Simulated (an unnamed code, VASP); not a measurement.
# CoSi2: VASP beside the unnamed code, part 2 of 2

One calculation is typed for both programs; each brings its own data sets. How far apart do they land? The cell is taken from a series of runs on this material, whose earlier steps may have relaxed, scaled, displaced or heated it; both programs get it as it stands.

VASP 6.6.1 and the unnamed code.

So far: The starting structure; VASP: zone-centre phonons, PBEsol.

## Step 3: unnamed code: zone-centre phonons, PBEsol

Level of this step: the unnamed code beside VASP: Kohn-Sham DFT, plane waves, PBEsol (unnamed code).

The unnamed code runs on its PAW soft_1 files.

The same cell, functional, mesh and smearing now go to the unnamed code, which takes its cutoff from its data sets.

Input file input.yaml:

```yaml
crystal:
  lattice:
    - [0.0, 2.6664094168, 2.6297122727]
    - [2.6664094168, 0.0, 2.6297122727]
    - [2.6664094168, 2.6664094168, 0.0]
  atoms:
    - { symbol: Si, position: [0.25, 0.25, 0.25] }
    - { symbol: Si, position: [0.75, 0.75, 0.75] }
    - { symbol: Co, position: [0.0, 0.0, 0.0] }
kpoints:
  mp_grid: { grid: [16, 16, 16] }
hamiltonian:
  xc: pbesol
  pseudopotentials: { kind: paw, paw: { folder: soft_1 }, xc_functional: pbe }
scf:
  occupations: { method: methfessel_paxton, width: 0.2 }
output:
  eigenvalues: true
phonons:
  method: dfpt
```

Run with:

```bash
$ dft run input.yaml --threads 4 --pin off --max-ram 10240MiB --backend cpu --events-out ev --progress --plain --runs-dir out
```

Numbers of over 12 decimals in the logs are rounded to 6 here.

Log:

```text
zone centre: on kpoints.mp_grid the ground state, and the responses unless they are solved on pairs of k-points, stand on 621 of the mesh's 4096 k-points, reduced under 4 symmetry operations, with k and −k counted as one. Each operation leaves every solved displacement unchanged or reverses it
Engine: dft, x86_64-unknown-linux-gnu
Pseudopotentials: kind: paw
Pseudopotential: Si, paw, valence charge 4, recommended cutoff 420 eV (normal), soft_1/Si.paw
Pseudopotential: Co, paw, valence charge 17, recommended cutoff 420 eV (normal), soft_1/Co.paw
Functional definition: PBEsol
  exchange = pbesol_x
  correlation = pbesol_c
Crystal: 3 atoms, lattice volume = 37.393 Å³
Basis set: ecut = 420 eV, 725 PW (Γ), exchange–correlation on 54×54×54 points (8 copies of the dense FFT grid, shifted against one another)
Bands: 17, of which v1, the nominal top of the filled ones, is band 13 counted from 1 (12 counted from 0)
Symmetry: 16 space group operations
k-points: 621 of 4096 (irreducible under 4 space group operations, time reversal used)
Non-local potential: Si, projectors of the file, l = 0: 2, l = 1: 2, l = 2: 1
Non-local potential: Co, projectors of the file, l = 0: 3, l = 1: 2, l = 2: 3, l = 3: 1
PAW form: soft (Blöchl's): semilocal exchange-correlation on the pseudo side does not see the compensation charge
PAW frozen core: Si, regenerated for the run's functional, and the local potential with it (the file was generated under x = pbe(κ = 0.804, μ = 0.219515), c = pbe(β = 0.066725))
PAW frozen core: Co, regenerated for the run's functional, and the local potential with it (the file was generated under x = pbe(κ = 0.804, μ = 0.219515), c = pbe(β = 0.066725))
PAW one-centre angular grid: Si, 110 points (default); XC on 64 Gauss nodes
PAW one-centre angular grid: Co, 590 points (default); XC on 64 Gauss nodes
Initial density: superposition of atomic densities (chi_scale 0.1, normalization cell, long waves kept (reshape's long-wave potential 0.00 eV rms))
Initial wavefunctions: pseudopotential atomic-orbital guess
Functional: x = pbesol(κ = 0.804, μ = 0.123457), c = pbesol(β = 0.046)
SCF iter   1: F=—  HF=-6338.945873 eV  |F-HF|=—  |Δ(HF+E_count)|=         —  Δρ=1.38e-1  dr2=7.92e0  ethr=3.10e-3  ⟨swp⟩=5.1  Hψ=53705  notcnv=0
preconditioner: auto → Kerker (q_TF=auto, 2.551 Å⁻¹)  [metal: Δε(μ)=0.007 eV  Ē_g=8.922 eV  σ=0.200 eV  W_gap=0.03  n_scr=14 (ndim 8)  ℏωp=25.0 eV  f_vac=0.000  D(μ)=0.95/eV (n_scr^D=8)]
SCF iter   2: F=—  HF=-6338.213253 eV  |F-HF|=—  |Δ(HF+E_count)|=   7.33e-1  S|Δr|=    0.00e0  Δρ=5.93e-2  dr2=2.04e0  ethr=3.10e-3  ⟨swp⟩=2.7  Hψ=21998  notcnv=0  defer=113
SCF iter   3: F=—  HF=-6337.749634 eV  |F-HF|=—  |Δ(HF+E_count)|=   4.64e-1  S|Δr|=    0.00e0  Δρ=2.11e-2  dr2=2.31e-1  ethr=3.10e-3  ⟨swp⟩=2.1  Hψ=18325  notcnv=0  defer=113
SCF iter   4: F=—  HF=-6337.721628 eV  |F-HF|=—  |Δ(HF+E_count)|=   2.80e-2  S|Δr|=    0.00e0  Δρ=9.66e-3  dr2=2.52e-2  ethr=9.23e-4  ⟨swp⟩=1.2  Hψ=15616  notcnv=0  defer=110
SCF iter   5: F=—  HF=-6337.720857 eV  |F-HF|=—  |Δ(HF+E_count)|=   7.71e-4  S|Δr|=    0.00e0  Δρ=3.36e-3  dr2=5.43e-3  ethr=1.01e-4  ⟨swp⟩=1.1  Hψ=10842  notcnv=0  defer=103
SCF iter   6: F=—  HF=-6337.720113 eV  |F-HF|=—  |Δ(HF+E_count)|=   7.44e-4  S|Δr|=    0.00e0  Δρ=8.49e-4  dr2=4.52e-4  ethr=2.17e-5  ⟨swp⟩=1.0  Hψ=10547  notcnv=0  defer=103
SCF iter   7: F=—  HF=-6337.720100 eV  |F-HF|=—  |Δ(HF+E_count)|=   1.33e-5  S|Δr|=    0.00e0  Δρ=1.41e-4  dr2=1.24e-5  ethr=1.81e-6  ⟨swp⟩=2.2  Hψ=15672  notcnv=0  defer=103
SCF iter   8: F=—  HF=-6337.720099 eV  |F-HF|=—  |Δ(HF+E_count)|=   4.86e-7  S|Δr|=    0.00e0  Δρ=1.51e-5  dr2=1.42e-7  ethr=4.97e-8  ⟨swp⟩=2.1  Hψ=13256  notcnv=0  defer=103
SCF iter   9: F=—  HF=-6337.720099 eV  |F-HF|=—  |Δ(HF+E_count)|=   7.54e-7  S|Δr|=    0.00e0  Δρ=2.86e-6  dr2=2.60e-9  ethr=5.68e-10  ⟨swp⟩=2.0  Hψ=15417  notcnv=0  defer=103
SCF iter  10: F=—  HF=-6337.720099 eV  |F-HF|=—  |Δ(HF+E_count)|=  1.37e-10  S|Δr|=    0.00e0  Δρ=2.75e-7  dr2=1.19e-11  ethr=1.04e-11  ⟨swp⟩=2.4  Hψ=15224  notcnv=0  defer=103
SCF iter  11: F=-6337.720099 eV  HF=-6337.720099 eV  |F-HF|=1.82e-12  |Δ(HF+E_count)|=    0.00e0  S|Δr|=    0.00e0  Δρ=7.42e-8  dr2=1.08e-12  ethr=1.00e-12  ⟨swp⟩=6.2  Hψ=45689  notcnv=0
the search or the solves at the SCF's close seem to have found levels that the self-consistency loop had missed (the run counts 1). By its estimate they hold under 1e-12 electrons; where the run keeps them, the occupations were computed again with them
SCF 1 converged in 11 iterations: F = -6337.720099 eV  dr2 = 1.08e-12
  greatest PAW one-centre occupation: 1.000 electrons in one spin orbital (limit 2), on the Co atom at site 2 (counted from 0), in its partial waves of l = 1
DFPT response loops at Γ: preconditioner auto → Kerker (q_TF=auto, 2.551 Å⁻¹) (partly filled bands, converged f_vac=0.000); β = 1.00, the filter's whole step (`scf.mixing.beta` (0.50) is not read by the response loops under this deck's `scf.mixing.preconditioner`; to damp them name `kerker` or `kerker_dos`, under which they read `scf.mixing.beta`, and type it under 1.00, their step now; both keys bind the ground state too); Broyden in place of MSR1
SCF converged after 11 iterations
Stability not checked: this state was not tested for a lower state beside it, because cold or Methfessel-Paxton smearing, or corrected tetrahedra, fill the levels in a way that the test cannot read (fill_not_monotonic; see scf.lower_state_search)
Free energy (F): -6337.720099 eV
Harris-Foulkes:  -6337.720099 eV  (|F-HF|=1.82e-12)
Internal energy: -6337.720851 eV  (E = F + TS)
E sigma→0 (E₀):  -6337.720287 eV
Entropy (-TS):   0.000753 eV (0.251 meV/atom)
Fermi energy:    13.189481 eV
--- Per-component energies (eV) ---
  E_band       = -276.416758
  E_kinetic    = 386.073774
  E_local      = -3880.148472  (includes V_loc(G=0)·N_el)
  E_nonlocal   = 481.214235
  E_hartree    = 1759.818153
  E_xc         = -208.898023
  E_vxc        = -221.294905  (∫ρ·V_xc dr)
  E_paw        = -2536.643818  (= ΣΔE_a)
  E_vpaw       = -561.897749  (= ΣTr[D̂ρ^β])
  E_aug_tail   = 0.000023  (compensation charges beyond the density's cutoff)
  E_ewald      = -2339.388264
  E_core_change = 0.251541  (= ΣΔE_core)
  E_smearing   = 0.000753  (= −TS)
  E_closure    = 0.000000  (closes the sum)
  Σ components = -6337.720099   (vs F -6337.720099, Δ=0.00e0)
--- Band table (eV; the first three rows and the last of 621) ---
  k-point 0: bands = [... 9 lower, 11.2463, 14.2508, 16.5827, 16.5827, 16.6347, 16.7314, 16.8229, 16.8229]
  k-point 1: bands = [... 9 lower, 11.2268, 14.2940, 15.5573, 16.1083, 16.1307, 17.2796, 17.3228, 17.8914]
  k-point 2: bands = [... 9 lower, 11.1770, 13.9641, 15.0563, 15.5483, 15.5782, 17.7321, 17.7608, 18.4183]
  k-point 620: bands = [... 9 lower, 11.1756, 11.1756, 11.2302, 11.8107, 14.8527, 16.0628, 21.8335, 23.0218]
--- Phonons (Γ-DFPT): 4 representative perturbations + reference, on 621 of 4096 k-points (Σ response iterations 12) ---
  k mesh reduced under 4 symmetry operations, with k and −k counted as one. Each operation leaves every solved displacement unchanged or reverses it
  ASR residual: 2.621e-5 → 0.000e0 eV/Å²; symmetrization residual: 8.426e-7 eV/Å²
  ASR residual per site (eV/Å²): 9.92e-6 9.92e-6 2.62e-5
  Γ frequencies (cm⁻¹): 0.00 0.00 0.00 337.39 337.39 344.67 344.67 345.16 356.33
  non-analytic LO–TO correction: not included (Born effective charges unavailable; polar crystals: no LO–TO splitting at Γ)
```

Run time: 1.7 min. Hardware: 4 threads of Intel Xeon at 2.50GHz (Skylake/Cascade Lake), shared host; peak memory 1.4 GiB.

## Step 4: Differences

Known differences besides the potentials themselves: the data sets hold 25 valence electrons in the unnamed code (on its PAW soft_1 files) and 17 in VASP; the cutoff is 420 eV in the unnamed code and 600 eV in VASP; the unnamed code makes its cores anew for this functional, VASP keeps those of its PBE data sets. Total energies have different zeros and are not compared.

Both answers:

```
                  quantity  unnamed  VASP  difference
optical mode 1 to 2 (cm⁻¹)   337.4  338.4     -0.31 %
optical mode 3 to 4 (cm⁻¹)   344.7  346.9     -0.65 %
     optical mode 5 (cm⁻¹)   345.2  347.2     -0.59 %
     optical mode 6 (cm⁻¹)   356.3  357.3     -0.27 %
```

Modes are paired by rising frequency, not by their patterns, so a pair may set unlike modes beside each other; they are those without the splitting of longitudinal modes.

## Step 5: Outcome

```
r.m.s. difference of the optical zone-centre modes, each program's sorted by frequency (zone-centre phonons, PBEsol) : 1.7 cm⁻¹
difference in optical mode 3 to 4 (zone-centre phonons, PBEsol)                                                      : -0.6 %
```

In words: The r.m.s. difference of the optical zone-centre modes, each program's sorted by frequency is 1.7 cm⁻¹ (zone-centre phonons, PBEsol). The data sets hold unlike numbers of valence electrons (25 in the unnamed code and 17 in VASP), so part of the differences may come from the potentials. Among the rows given in per cent, the largest difference of the zone-centre phonons, PBEsol pair is in optical mode 3 to 4, -0.6 %. Such differences can come from data sets, numerical settings and the points named under the comparisons, not from the functional's error against experiment.

[Lines on the potential files, build, host, timing and source positions are cut from VASP's logs without a mark.]

[Logs are printed without paths, hosts, clocks, repeated set-up lines and the standing remarks that a program may print on its own settings, such as how far it seeks lower states.]

[Hosts, paths, dates, database ids (printed as entryN), source tags and the programs' standing remarks are cut or masked in the printed files.]

[VASP runs that did not converge can be left out without a line of their own.]
